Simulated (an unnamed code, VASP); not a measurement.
**AlN: VASP beside the unnamed code**

One calculation is typed for both programs; each brings its own data sets. How far apart do they land? The cell is taken from a series of runs on this material, whose earlier steps may have relaxed, scaled, displaced or heated it; both programs get it as it stands.

Method: plane waves, with VASP 6.6.1 beside it; PBE, in the unnamed code.

### 1. Starting point

The structure is cubic, space group F-43m (No. 216). Conventional cell: a = 4.343 Å, b = 4.343 Å, c = 4.343 Å, α = 90.00°, β = 90.00°, γ = 90.00°. Nearest to N lie 4 Al at 1.88 Å. Nearest to Al lie 4 N at 1.88 Å. Farther neighbours and most contacts between anions are not listed.

Structure file:

```
N Al
1.0
     0.00000    2.17151    2.17151
     2.17151    0.00000    2.17151
     2.17151    2.17151    0.00000
N Al
1 1
Cartesian
  1.0858 1.0858 1.0858
  0.0000 0.0000 0.0000
```

### 2. VASP: single point, PBE, pair 1

With cell and atoms fixed, the geometry can't cause a difference; cores, projectors, grids and the points listed under the comparison can.

Lines of VASP's logs that name or quote its potential files are left out.

The input, INCAR:

```
SYSTEM = AlN
PREC = Accurate
ENCUT = 600
EDIFF = 1E-06
NELM = 120
ISMEAR = 0
SIGMA = 0.01
LREAL = .FALSE.
ALGO = Normal
GGA = PE
NBANDS = 10
LORBIT = 11
LWAVE = .FALSE.
LCHARG = .FALSE.
ISIF = 2
LASPH = .TRUE.
GGA_COMPAT = .FALSE.
EFERMI = MIDGAP
```

The input, POSCAR:

```
AlN
1.0
    0.0000000000      2.1715078455      2.1715078455
    2.1715078455      0.0000000000      2.1715078455
    2.1715078455      2.1715078455      0.0000000000
N Al
1 1
Direct
    0.2500000000      0.2500000000      0.2500000000
    0.0000000000      0.0000000000      0.0000000000
```

The input, KPOINTS:

```
Automatic mesh
0
Gamma
12 12 12
0 0 0
```

The projector-augmented-wave data sets are N and Al (PBE family, release 64).

Command:

```sh
mpirun -np 1 vasp_std
```

Numbers of over 12 decimals in the logs are rounded to 6 here.

The program printed:

```text
[banner, memory and clock lines left out]
running    1 mpi-ranks, on    1 nodes
 distrk:  each k-point on    1 cores,    1 groups
 distr:  one band on    1 cores,    1 groups

 POSCAR found type information on POSCAR N Al
 POSCAR found :  2 types and       2 ions
 LDA part: xc-table for (Slater+PW92), standard interpolation
 POSCAR, INCAR and KPOINTS ok, starting setup
 FFT: planning ... GRIDC
 FFT: planning ... GRID_SOFT
 FFT: planning ... GRID
 WAVECAR not read
 entering main loop
       N       E                     dE             d eps       ncg     rms          rms(c)
DAV:   1     0.157143252086E+02    0.15714E+02   -0.42737E+03  1440   0.756E+02
DAV:   2    -0.161563604507E+02   -0.31871E+02   -0.30274E+02  1770   0.164E+02
DAV:   3    -0.172365939359E+02   -0.10802E+01   -0.10787E+01  1770   0.306E+01
DAV:   4    -0.172417981364E+02   -0.52042E-02   -0.52038E-02  1636   0.216E+00
DAV:   5    -0.172418607584E+02   -0.62622E-04   -0.62621E-04  1662   0.231E-01    0.870E+00
DAV:   6    -0.148411730978E+02    0.24007E+01   -0.12293E+01  1738   0.200E+01    0.288E+00
DAV:   7    -0.148336999942E+02    0.74731E-02   -0.15574E-01  1558   0.329E+00    0.203E+00
DAV:   8    -0.148282962423E+02    0.54038E-02   -0.23913E-02  1520   0.175E+00    0.512E-01
DAV:   9    -0.148273875926E+02    0.90865E-03   -0.23574E-03  1668   0.341E-01    0.223E-01
DAV:  10    -0.148274470568E+02   -0.59464E-04   -0.42509E-04  1592   0.143E-01    0.207E-02
DAV:  11    -0.148274516395E+02   -0.45827E-05   -0.19882E-05  1614   0.319E-02    0.123E-02
DAV:  12    -0.148274517864E+02   -0.14686E-06   -0.52653E-07   858   0.654E-03
   1 F= -.14827452E+02 E0= -.14827452E+02  d E =0.000000E+00
```

Parts of OUTCAR (step 2):

```text
ion  position               nearest neighbor table
   1  0.250  0.250  0.250-   2 1.88   2 1.88   2 1.88   2 1.88
   2  0.000  0.000  0.000-   1 1.88   1 1.88   1 1.88   1 1.88

  LATTYP: Found a face centered cubic cell.
 ALAT       =     4.3430156910

 Subroutine GETGRP returns: Found 24 space group operations
 (whereof 24 operations were pure point group operations)

The static configuration has the point symmetry T_d .

 Found     72 irreducible k-points:

   k-points           NKPTS =     72   k-points in BZ     NKDIM =     72   number of bands    NBANDS=     10

   dimension x,y,z NGX =    28 NGY =   28 NGZ =   28
   dimension x,y,z NGXF=    56 NGYF=   56 NGZF=   56

   ENCUT  =  600.0 eV  44.10 Ry    6.64 a.u.   6.13  6.13  6.13*2*pi/ulx,y,z

   NELECT =       8.0000    total number of electrons

 k-points in reciprocal lattice and weights: Automatic mesh
   0.00000000  0.00000000  0.00000000       0.001
   0.08333333  0.00000000  0.00000000       0.005
   0.16666667  0.00000000  0.00000000       0.005
   0.25000000  0.00000000  0.00000000       0.005
   0.33333333  0.00000000  0.00000000       0.005
   0.41666667  0.00000000  0.00000000       0.005
   0.50000000  0.00000000  0.00000000       0.002
   0.08333333  0.08333333  0.00000000       0.003
   0.16666667  0.08333333  0.00000000       0.014
[...]
-0.33333333  0.50000000  0.16666667       0.007
  -0.25000000  0.50000000  0.25000000       0.003

 average (electrostatic) potential at core
       1 -59.7302       2 -71.3822

 E-fermi :   7.7966

 k-point     1 :       0.0000    0.0000    0.0000
  band No.  band energies     occupation
      1      -8.9486      2.00000
      2       6.1332      2.00000
      3       6.1332      2.00000
      4       6.1332      2.00000
      5      10.4827      0.00000
      6      18.8652      0.00000
      7      18.8652      0.00000
      8      18.8652      0.00000
      9      23.9606      0.00000
    ...

 k-point     2 :       0.0833    0.0000    0.0000
  band No.  band energies     occupation
      1      -8.8444      2.00000
      2       5.5445      2.00000
      3       6.0968      2.00000
      4       6.0968      2.00000
      5      10.9641      0.00000
      6      18.5856      0.00000
      7      18.9684      0.00000
      8      18.9684      0.00000
      9      22.9193      0.00000
    ...

 k-point     3 :       0.1667    0.0000    0.0000
  band No.  band energies     occupation
      1      -8.5426      2.00000
      2       4.2725      2.00000
      3       6.0007      2.00000
      4       6.0007      2.00000
      5      11.8985      0.00000
      6      17.9491      0.00000
      7      19.0278      0.00000
      8      19.0278      0.00000
      9      22.1445      0.00000
    ...

  Total        1.0521108      1.0521108      1.0521108      0.0000000      0.0000000      0.0000000
  in kB       82.3109973     82.3109973     82.3109973      0.0000000      0.0000000      0.0000000
  external PRESSURE =      82.3109973 kB  Pullay stress =       0.0000000 kB

  energy-cutoff  :      600.00
  volume of cell :       20.48
      direct lattice vectors                 reciprocal lattice vectors
     0.000000000  2.171507845  2.171507845    -0.230254752  0.230254752  0.230254752
     2.171507845  0.000000000  2.171507845     0.230254752 -0.230254752  0.230254752
     2.171507845  2.171507845  0.000000000     0.230254752  0.230254752 -0.230254752

 POSITION                                       TOTAL-FORCE (eV/Angst)
 -----------------------------------------------------------------------------------
      1.08575      1.08575      1.08575        -0.000000     -0.000000     -0.000000
      0.00000      0.00000      0.00000         0.000000      0.000000      0.000000
 -----------------------------------------------------------------------------------
    total drift:                                0.000000      0.000000      0.000000

  FREE ENERGIE OF THE ION-ELECTRON SYSTEM (eV)
  ---------------------------------------------------
  free  energy   TOTEN  =       -14.8274517864 eV

  energy  without entropy=      -14.8274517864  energy(sigma->0) =      -14.82745179

 total charge
# of ion       s       p       d       tot
------------------------------------------
    1        1.222   2.644   0.000   3.867
    2        0.373   0.456   0.000   0.829
--------------------------------------------------
tot          1.595   3.100   0.000   4.696

[... 3 further parts left out ...]
```

The run ends at a pressure of 8.23 GPa.

### 3. The unnamed code: single point, PBE, pair 1

The unnamed code runs on its PAW soft_1 files.

The same cell, functional and mesh now go to the unnamed code, which takes its cutoff from its data sets.

The input, input.yaml:

```yaml
crystal:
  lattice:
    - [0.0, 2.1715078455, 2.1715078455]
    - [2.1715078455, 0.0, 2.1715078455]
    - [2.1715078455, 2.1715078455, 0.0]
  atoms:
    - { symbol: "N", position: [0.25, 0.25, 0.25] }
    - { symbol: Al, position: [0.0, 0.0, 0.0] }
kpoints:
  mp_grid: { grid: [12, 12, 12] }
hamiltonian:
  xc: pbe
  pseudopotentials: { kind: paw, paw: { folder: soft_1 } }
scf:
  occupations: { method: fixed }
output:
  forces: true
  stress: true
  eigenvalues: true
```

Command:

```sh
dft run input.yaml --threads 4 --pin off --max-ram 10240MiB --backend cpu --events-out ev --progress --plain --runs-dir out
```

The program printed:

```text
Engine: dft, aarch64-unknown-linux-gnu
Pseudopotentials: kind: paw
Pseudopotential: N, paw, valence charge 5, recommended cutoff 420 eV (normal), soft_1/N.paw
Pseudopotential: Al, paw, valence charge 3, recommended cutoff 420 eV (normal), soft_1/Al.paw
Functional definition: PBE
  parameter kappa = 0.804
  parameter beta = 0.066725
  exchange = pbe_x(kappa = kappa, mu = beta*pi^2/3)
  correlation = pbe_c(beta = beta)
Crystal: 2 atoms, lattice volume = 20.479 Å³
Basis set: ecut = 420 eV, 411 PW (Γ), exchange–correlation on 48×48×48 points (8 copies of the dense FFT grid, shifted against one another)
Bands: 8, of which v1, the nominal top of the filled ones, is band 4 counted from 1 (3 counted from 0)
Symmetry: 24 space group operations
Space group: F-43m (ITA 216), of the structure as read, at distance tolerance 2.7e-5 Å
k-points: 72 of 1728 (time reversal used)
Non-local potential: N, projectors of the file, l = 0: 2, l = 1: 2, l = 2: 1
Non-local potential: Al, projectors of the file, l = 0: 2, l = 1: 2, l = 2: 1
PAW form: soft (Blöchl's): semilocal exchange-correlation on the pseudo side does not see the compensation charge
PAW one-centre angular grid: N, 110 points (default); XC on 64 Gauss nodes
PAW one-centre angular grid: Al, 110 points (default); XC on 64 Gauss nodes
Initial density: superposition of atomic densities (chi_scale 0.1, normalization cell, long waves kept (reshape's long-wave potential 0.00 eV rms))
Initial wavefunctions: pseudopotential atomic-orbital guess
Functional: x = pbe(κ = 0.804, μ = 0.219515), c = pbe(β = 0.066725)
SCF iter   1: F=—  HF=-925.683765 eV  |F-HF|=—  |Δ(HF+E_count)|=         —  Δρ=1.42e-1  dr2=5.01e0  ethr=3.10e-3  ⟨swp⟩=4.0  Hψ=3713  notcnv=0  defer=17
preconditioner: auto → none  [insulator: Δε(μ)=5.627 eV  Ē_g=16.750 eV  n_scr=0 (ndim 8)  ℏωp=23.2 eV  f_vac=0.000  ε∞_Penn≈2.9]
SCF iter   2: F=—  HF=-924.407420 eV  |F-HF|=—  |Δ(HF+E_count)|=    1.28e0  Δρ=7.74e-2  dr2=7.25e-1  ethr=3.10e-3  ⟨swp⟩=2.8  Hψ=1810  notcnv=0  defer=100
SCF iter   3: F=—  HF=-924.202224 eV  |F-HF|=—  |Δ(HF+E_count)|=   2.05e-1  Δρ=2.35e-2  dr2=5.62e-2  ethr=3.10e-3  ⟨swp⟩=2.3  Hψ=1248  notcnv=0  defer=124
SCF iter   4: F=—  HF=-924.194831 eV  |F-HF|=—  |Δ(HF+E_count)|=   7.39e-3  Δρ=1.24e-3  dr2=1.51e-4  ethr=7.03e-4  ⟨swp⟩=2.0  Hψ=802  notcnv=0  defer=142
SCF iter   5: F=—  HF=-924.194785 eV  |F-HF|=—  |Δ(HF+E_count)|=   4.69e-5  Δρ=3.89e-4  dr2=7.72e-6  ethr=1.89e-6  ⟨swp⟩=2.6  Hψ=901  notcnv=0  defer=142
SCF iter   6: F=—  HF=-924.194759 eV  |F-HF|=—  |Δ(HF+E_count)|=   2.61e-5  Δρ=3.30e-5  dr2=1.35e-7  ethr=9.65e-8  ⟨swp⟩=2.0  Hψ=860  notcnv=0  defer=4
SCF iter   7: F=-924.194759 eV  HF=-924.194759 eV  |F-HF|=3.32e-9  |Δ(HF+E_count)|=   5.73e-8  Δρ=4.58e-6  dr2=2.59e-9  ethr=1.25e-9  ⟨swp⟩=6.1  Hψ=3031  notcnv=0
SCF 1 converged in 7 iterations: F = -924.194759 eV  dr2 = 2.59e-9
  greatest PAW one-centre occupation: 0.791 electrons in one spin orbital (limit 2), on the N atom at site 0 (counted from 0), in its partial waves of l = 0
SCF converged after 7 iterations
Free energy (F): -924.194759 eV
Harris-Foulkes:  -924.194759 eV  (|F-HF|=3.32e-9)
Internal energy: -924.194759 eV  (E = F + TS)
E sigma→0 (E₀):  -924.194759 eV
Fermi energy:    7.144101 eV
--- Per-component energies (eV) ---
  E_band       = 16.537827
  E_kinetic    = 157.476339
  E_local      = -207.499472  (includes V_loc(G=0)·N_el)
  E_nonlocal   = 44.809228
  E_hartree    = 76.651946
  E_xc         = -99.291775
  E_vxc        = -107.293023  (∫ρ·V_xc dr)
  E_paw        = -598.032997  (= ΣΔE_a)
  E_vpaw       = -24.260250  (= ΣTr[D̂ρ^β])
  E_aug_tail   = 0.000936  (compensation charges beyond the density's cutoff)
  E_ewald      = -298.308963
  E_smearing   = -0.000000  (= −TS)
  E_closure    = 0.000000  (closes the sum)
  Σ components = -924.194759   (vs F -924.194759, Δ=0.00e0)
--- Forces (eV/Å), atoms counted from 1 ---
  atom   1  N     -0.00000000     0.00000000    -0.00000000
  atom   2  Al     0.00000000    -0.00000000    -0.00000000
  max |Σ_I F_I| component: 1.67e-16 eV/Å
--- Stress (GPa, compression-positive) ---
        8.535860       0.000000      -0.000000
       -0.000000       8.535860       0.000000
       -0.000000       0.000000       8.535860
  P = ⅓ Tr σ = 8.5359 GPa (85.359 kbar)
--- Band table (eV; the first three rows and the last of 72) ---
  k-point 0: bands = ["-7.9184", "7.1441", "7.1441", "7.1441", "11.4832", "19.8952", "19.8952", "19.8952"]
  k-point 1: bands = ["-7.8146", "6.5560", "7.1080", "7.1080", "11.9663", "19.6153", "19.9974", "19.9974"]
  k-point 2: bands = ["-7.5137", "5.2859", "7.0128", "7.0128", "12.9038", "18.9766", "20.0503", "20.0503"]
  k-point 71: bands = ["-5.1191", "3.3549", "3.6595", "4.4248", "13.2272", "18.6579", "19.2926", "19.5733"]
```

Wall time 0.55 s (4 threads of Arm Neoverse V1, shared host); peak memory 0.27 GiB.

The run ends at a pressure of 8.54 GPa.

### 4. Comparison

Known differences besides the potentials themselves: fixed occupations in the unnamed code, narrow Gaussian smearing in VASP; the cutoff is 420 eV in the unnamed code and 600 eV in VASP. Total energies have different zeros and are not compared.

Compared:

```
              quantity  unnamed  VASP  difference
        pressure (GPa)    8.54   8.23       +0.30
gap on the k mesh (eV)   3.334  3.327      +0.007
```

A gap on the mesh is an upper bound, since the band edges may lie between its points.

### 5. VASP: single point, PBE, pair 2

A single point takes one fixed geometry, so differences don't come from the geometry; what else differs is listed under the comparison. The cell compared in this pair holds 20.05 Å³, against 20.48 Å³ for the pair before.

INCAR is that of step 2.

The input, POSCAR:

```
AlN
1.0
    0.0000000000      2.1563219791      2.1563219791
    2.1563219791      0.0000000000      2.1563219791
    2.1563219791      2.1563219791      0.0000000000
N Al
1 1
Direct
    0.2500000000      0.2500000000      0.2500000000
    0.0000000000      0.0000000000      0.0000000000
```

KPOINTS is that of step 2.

Command:

```sh
mpirun -np 1 vasp_std
```

The program printed:

```text
[... set-up lines as in an earlier step ...]
 entering main loop
       N       E                     dE             d eps       ncg     rms          rms(c)
DAV:   1     0.158879643325E+02    0.15888E+02   -0.43121E+03  1456   0.759E+02
DAV:   2    -0.161110863673E+02   -0.31999E+02   -0.31073E+02  1786   0.166E+02
DAV:   3    -0.172496601546E+02   -0.11386E+01   -0.11369E+01  1688   0.308E+01
DAV:   4    -0.172556812242E+02   -0.60211E-02   -0.60208E-02  1654   0.232E+00
[...]
DAV:  10    -0.147984504997E+02   -0.58613E-04   -0.39737E-04  1586   0.139E-01    0.200E-02
DAV:  11    -0.147984552799E+02   -0.47802E-05   -0.19254E-05  1622   0.317E-02    0.114E-02
DAV:  12    -0.147984554578E+02   -0.17791E-06   -0.47496E-07   844   0.617E-03
   1 F= -.14798455E+02 E0= -.14798455E+02  d E =0.000000E+00
```

Hardware: 1 MPI rank of Intel Xeon Platinum 8259CL at 2.50GHz (Skylake/Cascade Lake), shared host.

From OUTCAR (step 5):

```text
  Total        1.6506036      1.6506036      1.6506036      0.0000000      0.0000000      0.0000000
  in kB      131.8810951    131.8810951    131.8810951      0.0000000      0.0000000      0.0000000
  external PRESSURE =     131.8810951 kB  Pullay stress =       0.0000000 kB

 POSITION                                       TOTAL-FORCE (eV/Angst)
 -----------------------------------------------------------------------------------
      1.07816      1.07816      1.07816         0.000000      0.000000     -0.000000
      0.00000      0.00000      0.00000        -0.000000     -0.000000      0.000000
 -----------------------------------------------------------------------------------
    total drift:                                0.000000      0.000000      0.000000

  FREE ENERGIE OF THE ION-ELECTRON SYSTEM (eV)
  ---------------------------------------------------
  free  energy   TOTEN  =       -14.7984554578 eV

  energy  without entropy=      -14.7984554578  energy(sigma->0) =      -14.79845546

[... 1 part as in an earlier step ...]

[... 2 further parts left out ...]
[key lines of the parts left out:]
E-fermi :   8.0050
```

The run ends at a pressure of 13.19 GPa.

(Continued in part 2 of 2.)

[Lines on the potential files, build, host, timing and source positions are cut from VASP's logs without a mark.]

[Logs are printed without paths, hosts, clocks, repeated set-up lines and the standing remarks that a program may print on its own settings, such as how far it seeks lower states.]

[Hosts, paths, dates, database ids (printed as entryN), source tags and the programs' standing remarks are cut or masked in the printed files.]

[VASP runs that did not converge can be left out without a line of their own.]
